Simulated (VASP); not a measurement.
# NiPtF6 (R-3) in VASP: single point with PBEsol+U

Aim: the single point of NiPtF6 with PBEsol+U.

All numbers are computed with VASP 6.6.1; they aren't measurements. Logs are shortened: lines on timing, memory, paths and dates and some standing lists are left out, and cuts for length are marked.

### Step 1. The cell of the first run

The structure is trigonal, space group R-3 (No. 148). The conventional cell has a = 4.930 Å, b = 4.930 Å, c = 13.680 Å, α = 90.00°, β = 90.00°, γ = 120.00°. Within 2.6 Å of Ni (site symmetry -3) lie 6 F at 1.96 Å. Pt (site symmetry -3) has 6 F at 1.90 Å within 2.5 Å. F (site symmetry 1) has 1 Pt at 1.90 Å and 1 Ni at 1.96 Å within 2.5 Å.

### Step 2. Single point, PBEsol+U, collinear spin, ferromagnetic start

File INCAR:

```
SYSTEM = NiPtF6
  ALGO = Normal
  EDIFF = 1E-6
  ENCUT = 520
  GGA = PS
  ISIF = 2
  ISMEAR = 0
  ISPIN = 2
  LASPH = .TRUE.
  LCHARG = .FALSE.
  LDAU = .TRUE.
  LDAUJ = 0 0 0
  LDAUL = 2 2 -1
  LDAUPRINT = 1
  LDAUTYPE = 2
  LDAUU = 8 8 0
  LMAXMIX = 4
  LORBIT = 11
  LREAL = .FALSE.
  LWAVE = .FALSE.
  MAGMOM = 1.75 0.03 0.02 0.02 0.02 0.02 0.02 0.02
  NBANDS = 45
  NELM = 150
  PREC = Accurate
  SIGMA = 0.05
```

File KPOINTS:

```
k-points
0
G
  5 5 5
  0 0 0
```

File POSCAR:

```
NiPtF6
1.0
    2.4650012600      1.4231691400      4.5600004200
   -2.4650012600      1.4231691400      4.5600004200
    0.0000000000     -2.8463382800      4.5600004200
Ni Pt F
1 1 6
Direct
    0.5000000000      0.5000000000      0.5000000000
    0.0000000000      0.0000000000      0.0000000000
    0.1180000000      0.3730000000      0.7580000000
    0.3730000000      0.7580000000      0.1180000000
    0.7580000000      0.1180000000      0.3730000000
    0.8820000000      0.6270000000      0.2420000000
    0.6270000000      0.2420000000      0.8820000000
    0.2420000000      0.8820000000      0.6270000000
```

Potentials or basis: VASP PAW PBE potentials, release 64 (Ni, Pt, F).

On the command line:

```sh
> cat potpaw_PBE.64/Ni/POTCAR potpaw_PBE.64/Pt/POTCAR potpaw_PBE.64/F/POTCAR > POTCAR
> mpirun -np 1 vasp_std > vasp.out
```

OUTCAR:

```text
SYSTEM = NiPtF6
   EDIFF = 1E-6
   ENCUT = 520
   GGA = PS
   ISIF = 2
   ISMEAR = 0
   ISPIN = 2
   LASPH = .TRUE.
   LORBIT = 11
   LREAL = .FALSE.
   NELM = 150
   PREC = Accurate

 ion  position               nearest neighbor table
   1  0.500  0.500  0.500-   3 1.96   6 1.96   4 1.96   7 1.96   5 1.96   8 1.96
   2  0.000  0.000  0.000-   3 1.90   6 1.90   5 1.90   8 1.90   7 1.90   4 1.90
   3  0.118  0.373  0.758-   2 1.90   1 1.96
   4  0.373  0.758  0.118-   2 1.90   1 1.96
   5  0.758  0.118  0.373-   2 1.90   1 1.96
   6  0.882  0.627  0.242-   2 1.90   1 1.96
   7  0.627  0.242  0.882-   2 1.90   1 1.96
   8  0.242  0.882  0.627-   2 1.90   1 1.96

  LATTYP: Found a trigonal (rhomboedric) cell.
 ALAT       =     5.3754297915
 COS(alpha) =     0.5794303794

  Lattice vectors:

 A1 = (   2.4650012600,   1.4231691400,   4.5600004200)
 A2 = (  -2.4650012600,   1.4231691400,   4.5600004200)
 A3 = (   0.0000000000,  -2.8463382800,   4.5600004200)

Analysis of symmetry for initial positions (statically):
=====================================================================
 Subroutine PRICEL returns:
 Original cell was already a primitive cell.

 Routine SETGRP: Setting up the symmetry group for a
 trigonal (rhombohedral) supercell.

 Subroutine GETGRP returns: Found  6 space group operations
 (whereof  6 operations were pure point group operations)
 out of a pool of 12 trial point group operations.

The static configuration has the point symmetry S_6 .

Analysis of symmetry for dynamics (positions and initial velocities):
=====================================================================
 Subroutine PRICEL returns:
 Original cell was already a primitive cell.

 Routine SETGRP: Setting up the symmetry group for a
 trigonal (rhombohedral) supercell.

 Subroutine GETGRP returns: Found  6 space group operations
 (whereof  6 operations were pure point group operations)
 out of a pool of 12 trial point group operations.

The dynamic configuration has the point symmetry S_6 .

Analysis of structural, dynamic, and magnetic symmetry:
=====================================================================
 Subroutine PRICEL returns:
 Original cell was already a primitive cell.

 Routine SETGRP: Setting up the symmetry group for a
 trigonal (rhombohedral) supercell.

 Subroutine GETGRP returns: Found  6 space group operations
[... 223 lines left out ...]
 Free energy of the ion-electron system (eV)
  ---------------------------------------------------
  ext. energy  EPLUGINS =         0.00000000
  ---------------------------------------------------
  free energy    TOTEN  =       -30.99938981 eV

  energy without entropy =      -30.99938981  energy(sigma->0) =      -30.99938981

 E-fermi :  -0.1933     XC(G=0): -10.2297

 val. band max:       -0.4451454116   @ k =   0.4000   0.4000  -0.0000
 cond. band min:       3.3880420349   @ k =   0.4000   0.4000  -0.0000
 fundamental gap:      3.8331874465
 Fermi energy:        -0.1933127271

 spin component 1

 k-point     1 :       0.0000    0.0000    0.0000
  band No.  band energies     occupation
      1     -22.2109      1.00000
      2     -21.5952      1.00000
      3     -21.5952      1.00000
      4     -21.2784      1.00000
      5     -21.1522      1.00000
      6     -21.1522      1.00000
[... 1047 lines left out ...]
     42      15.4483      0.00000
     43      15.6112      0.00000
 Fermi energy:        -0.1933127271

 spin component 2

 k-point     1 :       0.0000    0.0000    0.0000
  band No.  band energies     occupation
      1     -22.1788      1.00000
      2     -21.4476      1.00000
      3     -21.4476      1.00000
      4     -21.2481      1.00000
      5     -21.1218      1.00000
      6     -21.1218      1.00000
[... 1047 lines left out ...]
     42      15.5338      0.00000
     43      15.6492      0.00000
 [bands above 43 left out]

------------------------ aborting loop because EDIFF is reached ----------------------------------------

  FORCE on cell =-STRESS in cart. coord.  units (eV):
  Direction    XX          YY          ZZ          XY          YZ          ZX
  --------------------------------------------------------------------------------------
  -------------------------------------------------------------------------------------
  Total        1.2257364      1.2257364     -0.1018042     -0.0016456      0.0000000     -0.0000000
  in kB       20.4605766     20.4605766     -1.6993636     -0.0274688      0.0000000     -0.0000000
  external PRESSURE =      13.0739298 kB  Pullay stress =       0.0000000 kB

 VOLUME and BASIS-vectors are now :
 -----------------------------------------------------------------------------
  energy-cutoff  :      520.00
  volume of cell :       95.98
      direct lattice vectors                 reciprocal lattice vectors
     2.465001260  1.423169140  4.560000420     0.202839653  0.117109528  0.073099408
    -2.465001260  1.423169140  4.560000420    -0.202839653  0.117109528  0.073099408
     0.000000000 -2.846338280  4.560000420     0.000000000 -0.234219057  0.073099408

 POSITION                                       TOTAL-FORCE (eV/Angst)
 -----------------------------------------------------------------------------------
      0.00000      0.00000      6.84000         0.000000      0.000000      0.000000
      0.00000      0.00000      0.00000         0.000000     -0.000000      0.000000
     -0.62858     -1.45875      5.69544        -0.211891      0.162762      0.044643
     -0.94903      1.27374      5.69544         0.246902      0.102122      0.044643
      1.57760      0.18501      5.69544        -0.035010     -0.264884      0.044643
      0.62858      1.45875      7.98456         0.211891     -0.162762     -0.044643
      0.94903     -1.27374      7.98456        -0.246902     -0.102122     -0.044643
     -1.57760     -0.18501      7.98456         0.035010      0.264884     -0.044643
 -----------------------------------------------------------------------------------
    total drift:                                0.000000     -0.000000      0.000000

  FREE ENERGIE OF THE ION-ELECTRON SYSTEM (eV)
  ---------------------------------------------------
  free  energy   TOTEN  =       -30.9993898099 eV

  energy  without entropy=      -30.9993898099  energy(sigma->0) =      -30.99938981

 total charge

# of ion       s       p       d       tot
------------------------------------------
    1        0.303   0.419   8.245   8.967
    2        0.605   0.907   8.359   9.872
    3        1.734   4.341   0.000   6.075
    4        1.734   4.341   0.000   6.075
    5        1.734   4.341   0.000   6.075
    6        1.734   4.341   0.000   6.075
    7        1.734   4.341   0.000   6.075
    8        1.734   4.341   0.000   6.075
--------------------------------------------------
tot         11.313  27.371  16.604  55.289

 magnetization (x)

# of ion       s       p       d       tot
------------------------------------------
    1        0.006   0.006   1.904   1.917
    2        0.003   0.004   0.037   0.043
    3        0.002   0.011   0.000   0.012
    4        0.002   0.011   0.000   0.012
    5        0.002   0.011   0.000   0.012
    6        0.002   0.011   0.000   0.012
    7        0.002   0.011   0.000   0.012
    8        0.002   0.011   0.000   0.012
--------------------------------------------------
tot          0.018   0.073   1.941   2.032
```

stdout:

```text
POSCAR found type information on POSCAR NiPtF
 POSCAR found :  3 types and       8 ions
 scaLAPACK will be used
 -----------------------------------------------------------------------------
|                                                                             |
|                                                                             |
|     You enforced a specific xc type in the INCAR file but a different       |
|     I HOPE YOU KNOW WHAT YOU ARE DOING!                                     |
|                                                                             |
 -----------------------------------------------------------------------------

 LDA part: xc-table for (Slater+PW92), standard interpolation
 POSCAR, INCAR and KPOINTS ok, starting setup
 FFT: planning ... GRIDC
 FFT: planning ... GRID_SOFT
 FFT: planning ... GRID
 WAVECAR not read
 entering main loop
```

Run time: 3.5 min. Hardware: 1 thread of Intel Xeon Platinum 8488C (Sapphire Rapids), shared host; peak memory 0.38 GiB.

Results:

```yaml
Free_energy: -30.9994 eV
Pressure: 1.3 GPa
Largest_force: 0.271 eV/Å
Band_gap_on_the_k_mesh: 3.83 eV
Net_moment: 2.00 μB per cell
Site_moments: Ni +1.92; Pt +0.04; F +0.01 μB
Valence_electrons_inside_the_program's_atomic_spheres: Ni 8.97; Pt 9.87; F 6.08
```

Forces in eV/Å, atoms in the order of the input:
```
Ni   0.000  0.000  0.000
Pt   0.000  0.000  0.000
F   -0.212  0.163  0.045
F    0.247  0.102  0.045
F   -0.035 -0.265  0.045
F    0.212 -0.163 -0.045
F   -0.247 -0.102 -0.045
F    0.035  0.265 -0.045
```

Stress tensor (GPa, compression positive):
```
 2.05  0.00  0.00
 0.00  2.05  0.00
 0.00  0.00 -0.17
```

Eigenvalues of the final occupation matrices:
| site | spin | trace | eigenvalues |
| --- | --- | --- | --- |
| site 1 d | 1 | 5.09 | 0.99 0.99 0.99 1.06 1.06 |
| site 1 d | 2 | 3.18 | 0.10 0.10 0.99 0.99 0.99 |
| site 2 d | 1 | 4.24 | 0.55 0.55 1.04 1.04 1.05 |
| site 2 d | 2 | 4.21 | 0.54 0.54 1.04 1.04 1.05 |

Caveat: the PAW data sets were made with another functional, which shifts forces and pressure a little; spin-orbit coupling is left out, which moves the levels of the heavy elements; an odd mesh through Γ misses points on the zone boundary, where band edges can lie; a cell with one magnetic atom can't hold antiferromagnetic order, which such compounds often take.
